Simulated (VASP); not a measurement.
# PtRh3 (Pm-3m) in VASP: further runs

Runs on PtRh3. Level: PBEsol. Tasks: single point.

Program: VASP 6.6.1. These are calculated values, not measurements. Logs are shortened: lines on timing, memory, paths and dates and some standing lists are left out, and cuts for length are marked.

## 1. The cell of the first run

The structure is cubic, space group Pm-3m (No. 221). Conventional cell: a = 3.840 Å, b = 3.840 Å, c = 3.840 Å, α = 90.00°, β = 90.00°, γ = 90.00°. Rh (site symmetry 4/mmm) has 8 Rh at 2.72 Å and 4 Pt at 2.72 Å within 3.6 Å. Pt (site symmetry m-3m) has 12 Rh at 2.72 Å within 3.6 Å.

## 2. Single point, PBEsol

File INCAR:

```
SYSTEM = PtRh3
  ALGO = Normal
  EDIFF = 1E-6
  ENCUT = 500
  GGA = PS
  GGA_COMPAT = .FALSE.
  ISIF = 2
  ISMEAR = -1
  LASPH = .TRUE.
  LCHARG = .FALSE.
  LREAL = .FALSE.
  LWAVE = .FALSE.
  NBANDS = 36
  NELM = 120
  PREC = Accurate
  SIGMA = 0.05
```

File KPOINTS:

```
k-points
0
G
  6 6 6
  0 0 0
```

File POSCAR:

```
PtRh3
1.0
    3.8404810000      0.0000000000      0.0000000000
    0.0000000000      3.8404810000      0.0000000000
    0.0000000000      0.0000000000      3.8404810000
Rh Pt
3 1
Direct
    0.5000000000      0.0000000000      0.0000000000
    0.0000000000      0.0000000000      0.5000000000
    0.0000000000      0.5000000000      0.0000000000
    0.5000000000      0.5000000000      0.5000000000
```

Potentials or basis: VASP PAW PBE potentials, release 64 (Rh_pv, Pt).

On the command line:

```
$ cat potpaw_PBE.64/Rh_pv/POTCAR potpaw_PBE.64/Pt/POTCAR > POTCAR
$ mpirun -np 1 vasp_std > vasp.out
```

OUTCAR:

```text
SYSTEM = PtRh3
   EDIFF = 1E-6
   ENCUT = 500
   GGA = PS
   ISIF = 2
   ISMEAR = -1
   LASPH = .TRUE.
   LREAL = .FALSE.
   NELM = 120
   PREC = Accurate

 ion  position               nearest neighbor table
   1  0.500  0.000  0.000-   2 2.72   3 2.72   4 2.72   2 2.72   4 2.72   3 2.72   4 2.72   4 2.72
                             2 2.72   3 2.72   2 2.72   3 2.72
   2  0.000  0.000  0.500-   1 2.72   3 2.72   4 2.72   1 2.72   3 2.72   3 2.72   4 2.72   3 2.72
                             1 2.72   4 2.72   1 2.72   4 2.72
   3  0.000  0.500  0.000-   1 2.72   2 2.72   4 2.72   2 2.72   4 2.72   1 2.72   2 2.72   2 2.72
                             1 2.72   4 2.72   4 2.72   1 2.72
   4  0.500  0.500  0.500-   1 2.72   2 2.72   3 2.72   1 2.72   3 2.72   1 2.72   2 2.72   1 2.72
                             2 2.72   3 2.72   3 2.72   2 2.72

  LATTYP: Found a simple cubic cell.
 ALAT       =     3.8404810000

  Lattice vectors:

 A1 = (   3.8404810000,   0.0000000000,   0.0000000000)
 A2 = (   0.0000000000,   3.8404810000,   0.0000000000)
 A3 = (   0.0000000000,   0.0000000000,   3.8404810000)

Analysis of symmetry for initial positions (statically):
=====================================================================
 Subroutine PRICEL returns:
 Original cell was already a primitive cell.

 Routine SETGRP: Setting up the symmetry group for a
 simple cubic supercell.

 Subroutine GETGRP returns: Found 48 space group operations
 (whereof 48 operations were pure point group operations)
 out of a pool of 48 trial point group operations.

The static configuration has the point symmetry O_h .

Analysis of symmetry for dynamics (positions and initial velocities):
=====================================================================
 Subroutine PRICEL returns:
 Original cell was already a primitive cell.

 Routine SETGRP: Setting up the symmetry group for a
 simple cubic supercell.

 Subroutine GETGRP returns: Found 48 space group operations
 (whereof 48 operations were pure point group operations)
 out of a pool of 48 trial point group operations.

The dynamic configuration has the point symmetry O_h .

 Subroutine INISYM returns: Found 48 space group operations
 (whereof 48 operations are pure point group operations),
 and found     1 'primitive' translations

----------------------------------------------------------------------------------------

                                     Primitive cell

  volume of cell :      56.6444

  direct lattice vectors                    reciprocal lattice vectors
     3.840481000  0.000000000  0.000000000     0.260384051  0.000000000  0.000000000
     0.000000000  3.840481000  0.000000000     0.000000000  0.260384051  0.000000000
     0.000000000  0.000000000  3.840481000     0.000000000  0.000000000  0.260384051

  length of vectors
     3.840481000  3.840481000  3.840481000     0.260384051  0.260384051  0.260384051

  position of ions in fractional coordinates (direct lattice)
     0.500000000  0.000000000  0.000000000
     0.000000000  0.000000000  0.500000000
     0.000000000  0.500000000  0.000000000
     0.500000000  0.500000000  0.500000000

  ion indices of the primitive-cell ions
   primitive index   ion index
                 1           1
                 2           2
                 3           3
                 4           4

----------------------------------------------------------------------------------------

 KPOINTS: k-points

Automatic generation of k-mesh.
 Grid dimensions read from file:
 generate k-points for:    6    6    6

 Generating k-lattice:

  Cartesian coordinates                     Fractional coordinates (reciprocal lattice)
     0.043397342  0.000000000  0.000000000     0.166666667  0.000000000  0.000000000
     0.000000000  0.043397342  0.000000000     0.000000000  0.166666667  0.000000000
     0.000000000  0.000000000  0.043397342     0.000000000  0.000000000  0.166666667

  Length of vectors
     0.043397342  0.043397342  0.043397342

  Shift w.r.t. Gamma in fractional coordinates (k-lattice)
     0.000000000  0.000000000  0.000000000

 Subroutine IBZKPT returns following result:
 ===========================================

 Found     20 irreducible k-points:

 Following reciprocal coordinates:
            Coordinates               Weight
  0.000000  0.000000  0.000000      1.000000
  0.166667  0.000000  0.000000      6.000000
  0.333333  0.000000  0.000000      6.000000
  0.500000  0.000000  0.000000      3.000000
  0.166667  0.166667  0.000000     12.000000
  0.333333  0.166667  0.000000     24.000000
[... 12 lines left out ...]
  0.500000  0.500000  0.333333      6.000000
  0.500000  0.500000  0.500000      1.000000
   k-points           NKPTS =     20   k-points in BZ     NKDIM =     20   number of bands    NBANDS=     36
   number of dos      NEDOS =    301   number of ions     NIONS =      4
   total plane-waves  NPLWV =  21952
   dimension x,y,z NGX =    28 NGY =   28 NGZ =   28
   dimension x,y,z NGXF=    56 NGYF=   56 NGZF=   56
   ions per type =               3   1
   NGX,Y,Z   is equivalent  to a cutoff of  12.12, 12.12, 12.12 a.u.
   NGXF,Y,Z  is equivalent  to a cutoff of  24.24, 24.24, 24.24 a.u.
 SYSTEM =  PtRh3
   PREC   = accura    normal or accurate (medium, high low for compatibility)
   ISTART =      0    job   : 0-new  1-cont  2-samecut
   ICHARG =      2    charge: 1-file 2-atom 10-const
   ISPIN  =      1    spin polarized calculation?
   LNONCOLLINEAR =      F non collinear calculations
   LSORBIT =      F    spin-orbit coupling
   LASPH  =      T    aspherical Exc in radial PAW
   ENCUT  =  500.0 eV  36.75 Ry    6.06 a.u.   7.00  7.00  7.00*2*pi/ulx,y,z
   NELM   =    120;   NELMIN=  2; NELMDL= -5     # of ELM steps
   EDIFF  = 0.1E-05   stopping-criterion for ELM
   LREAL  =      F    real-space projection
   EDIFFG = 0.1E-04   stopping-criterion for IOM
   NSW    =      0    number of steps for IOM
   IBRION =     -1    ionic relax: 0-MD 1-quasi-New 2-CG
   NFREE  =      0    steps in history (QN), initial steepest desc. (CG)
   ISIF   =      2    stress and relaxation
   ISYM   =      2    0-nonsym 1-usesym 2-fastsym
   POTIM  = 0.5000    time-step for ionic-motion
   TEBEG  =    0.0;   TEEND  =   0.0 temperature during run
   PSTRESS=    0.0 pullay stress
   NELECT =      55.0000    total number of electrons
   NUPDOWN=      -1.0000    fix difference up-down
   EMIN   =  10.00;   EMAX   =-10.00  energy-range for DOS
   EFERMI =   0.00;   METHOD = LEGACY
   ISMEAR =    -1;   SIGMA  =   0.05  broadening in eV -4-tet -1-fermi 0-gaus
   EFERMI_NEDOS =   21; number of points for ismear=-14 and -15
   IALGO  =     38    algorithm
   IMIX   =      4    mixing-type and parameters
     AMIX     =   0.40;   BMIX     =  1.00
     AMIX_MAG =   1.60;   BMIX_MAG =  1.00
  volume/ion in A,a.u.               =      14.16        95.56
  Fermi-wavevector in a.u.,A,eV,Ry     =   1.621101  3.063437 35.755687  2.627969
  Thomas-Fermi vector in A             =   2.714932
   LORBIT       =      0    0 simple, 1 ext, 2 COOP (PROOUT), +10 PAW based schemes
   GGA     = PS    functional components
   LHFCALC =     F    Hartree Fock is set to
   AEXX    =    0.0000 exact exchange contribution
   IVDW    =     0    specifies the selected vdW correction
   LEPSILON=     F    determine dielectric tensor
   LRPA    =     F    only Hartree local field effects (RPA)
 non-spin polarized calculation
  energy-cutoff  :      500.00
  volume of cell :       56.64
 maximum number of plane-waves:      1472
   NGX = 15   NGY = 15   NGZ = 15

 number of electron      55.0000025 magnetization

 Free energy of the ion-electron system (eV)
  ---------------------------------------------------
  ext. energy  EPLUGINS =         0.00000000
  ---------------------------------------------------
  free energy    TOTEN  =       -31.47203471 eV

  energy without entropy =      -31.41732963  energy(sigma->0) =      -31.44468217

 E-fermi :  11.5421     XC(G=0): -14.0249

 val. band max:       11.5403209081   @ k =   0.1667   0.1667   0.0000
 cond. band min:      11.5503966566   @ k =   0.5000   0.5000   0.3333
 fundamental gap:      0.0100757486
 Fermi energy:        11.5421313066

 k-point     1 :       0.0000    0.0000    0.0000
  band No.  band energies     occupation
      1     -35.2674      2.00000
      2     -35.2674      2.00000
      3     -35.2674      2.00000
      4     -35.0071      2.00000
      5     -35.0071      2.00000
      6     -35.0071      2.00000
[... 28 lines left out ...]
     35      23.5801      0.00000
     36      23.5802      0.00000

 k-point     2 :       0.1667    0.0000    0.0000
  band No.  band energies     occupation
      1     -35.2510      2.00000
      2     -35.2510      2.00000
      3     -35.2406      2.00000
      4     -35.0124      2.00000
      5     -35.0124      2.00000
      6     -35.0088      2.00000
[... 28 lines left out ...]
     35      23.0682      0.00000
     36      23.7823      0.00000

 k-point     3 :       0.3333    0.0000    0.0000
  band No.  band energies     occupation
      1     -35.2115      2.00000
      2     -35.2115      2.00000
      3     -35.1667      2.00000
      4     -35.0288      2.00000
      5     -35.0288      2.00000
      6     -35.0123      2.00000
[... 28 lines left out ...]
     35      22.4316      0.00000
     36      22.5947      0.00000
[... 586 lines left out ...]
 k-point    19 :       0.5000    0.5000    0.3333
  band No.  band energies     occupation
      1     -35.3627      2.00000
      2     -35.2393      2.00000
      3     -35.2124      2.00000
      4     -35.2124      2.00000
      5     -34.8798      2.00000
      6     -34.8798      2.00000
[... 28 lines left out ...]
     35      20.4912      0.00000
     36      20.5118      0.00000

 k-point    20 :       0.5000    0.5000    0.5000
  band No.  band energies     occupation
      1     -35.3961      2.00000
      2     -35.2380      2.00000
      3     -35.2380      2.00000
      4     -35.2380      2.00000
      5     -34.8539      2.00000
      6     -34.8539      2.00000
[... 28 lines left out ...]
     35      19.9368      0.00000
     36      19.9368      0.00000

------------------------ aborting loop because EDIFF is reached ----------------------------------------

  FORCE on cell =-STRESS in cart. coord.  units (eV):
  Direction    XX          YY          ZZ          XY          YZ          ZX
  --------------------------------------------------------------------------------------
  -------------------------------------------------------------------------------------
  Total       -2.0811761     -2.0811761     -2.0811761      0.0000000      0.0000000      0.0000000
  in kB      -58.8657318    -58.8657318    -58.8657318      0.0000000      0.0000000      0.0000000
  external PRESSURE =     -58.8657318 kB  Pullay stress =       0.0000000 kB

 VOLUME and BASIS-vectors are now :
 -----------------------------------------------------------------------------
  energy-cutoff  :      500.00
  volume of cell :       56.64
      direct lattice vectors                 reciprocal lattice vectors
     3.840481000  0.000000000  0.000000000     0.260384051  0.000000000  0.000000000
     0.000000000  3.840481000  0.000000000     0.000000000  0.260384051  0.000000000
     0.000000000  0.000000000  3.840481000     0.000000000  0.000000000  0.260384051

 POSITION                                       TOTAL-FORCE (eV/Angst)
 -----------------------------------------------------------------------------------
      1.92024      0.00000      0.00000         0.000000      0.000000      0.000000
      0.00000      0.00000      1.92024         0.000000      0.000000      0.000000
      0.00000      1.92024      0.00000         0.000000      0.000000      0.000000
      1.92024      1.92024      1.92024         0.000000      0.000000      0.000000
 -----------------------------------------------------------------------------------
    total drift:                                0.000000      0.000000     -0.000000

  FREE ENERGIE OF THE ION-ELECTRON SYSTEM (eV)
  ---------------------------------------------------
  free  energy   TOTEN  =       -31.4720347117 eV

  energy  without entropy=      -31.4173296268  energy(sigma->0) =      -31.44468217
```

Wall time 57 s (1 thread of Intel Xeon Platinum 8259CL at 2.50GHz (Skylake/Cascade Lake), shared host); peak memory 0.17 GiB.

Results:

```yaml
Free_energy: -31.4720 eV
Pressure: -5.9 GPa
Band_gap_on_the_k_mesh: zero (an odd number of electrons rules out a gap without spin polarisation)
```

Caveat: the cell stands under tension; the PAW data sets were made with another functional, which shifts forces and pressure a little; spin-orbit coupling is left out, which moves the levels of the heavy elements.

## 3. Single point, PBEsol

File INCAR:

```
  ALGO = Normal
  EDIFF = 1E-6
  ENCUT = 500
  GGA = PS
  GGA_COMPAT = F
  ISIF = 2
  ISMEAR = -1
  LASPH = T
  LCHARG = F
  LREAL = F
  LWAVE = F
  NBANDS = 36
  NELM = 120
  PREC = Accurate
  SIGMA = 0.05
```

File KPOINTS:

```
k-points
0
Gamma
  6 6 6
```

POSCAR is that of step 2.

Potentials or basis: VASP PAW PBE potentials, release 64 (Rh_pv, Pt).

On the command line:

```
$ cat potpaw_PBE.64/Rh_pv/POTCAR potpaw_PBE.64/Pt/POTCAR > POTCAR
$ mpirun -np 1 vasp_std > vasp.out
```

It took 60 s on 1 thread of Intel Xeon Platinum 8259CL at 2.50GHz (Skylake/Cascade Lake), shared host; peak memory 0.17 GiB.

It converged, with:

```
Free energy            : -31.4720 eV
Pressure               : -5.9 GPa
Band gap on the k mesh : zero (an odd number of electrons rules out a gap without spin polarisation)
```

Levels at points of the mesh, in eV from the Fermi level:
```csv
k point,band 25,band 26,band 27,band 28,band 29,band 30
"(0.00, 0.00, 0.00)",0.70,0.70,0.70,0.92,0.92,0.92
"(0.50, 0.00, 0.00)",-1.49,-1.40,-1.23,-0.60,-0.28,0.70
"(0.50, 0.50, 0.00)",-1.86,-1.43,-1.43,-1.16,-1.08,2.16
"(0.50, 0.50, 0.50)",0.31,0.31,0.35,0.35,0.35,0.52
```

Caveat: the cell stands under tension; the PAW data sets were made with another functional, which shifts forces and pressure a little; spin-orbit coupling is left out, which moves the levels of the heavy elements.
